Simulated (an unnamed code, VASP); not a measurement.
**Two plane-wave programs on TiPd**

```
Ti Pd
1.0
     3.18000    0.00000    0.00000
     0.00000    3.18000    0.00000
     0.00000    0.00000    3.18000
Ti Pd
1 1
Direct
  0.50908 0.50908 0.50908
  0.00000 0.00000 0.00000
```

Change from the starting cell: all Ti atoms moved -0.050 Å, as atom 1 towards its neighbour atom 2 (Pd) at 2.754 Å.

Alike in both runs: task single point; functional LDA; k mesh 16 × 16 × 16; occupations gaussian, width 0.15 eV; no spin polarisation.

|  | VASP | unnamed code |
| --- | --- | --- |
| version | VASP 6.6.1 | unnamed code |
| potentials or method | VASP PAW LDA potentials, release 64 (Ti_sv, Pd) | scalar-relativistic, plane waves, PAW |
| plane-wave cutoff (eV) | 520 | 420 |
| valence electrons in the cell | 22 | 30 |

```csv
,VASP,unnamed code,unnamed code less VASP
gap on the k mesh at the Fermi level (eV),none,none,-
pressure (GPa),-11.2,-11.5,-0.27
rms of the force components (eV/Å),0.068,0.067,-0.0016
```

Atom by atom the forces differ by 0.002 eV/Å (rms over components). A gap of «none» marks a metal or a gap that the smearing closes. The two sets of potentials don't hold the same shells in valence.
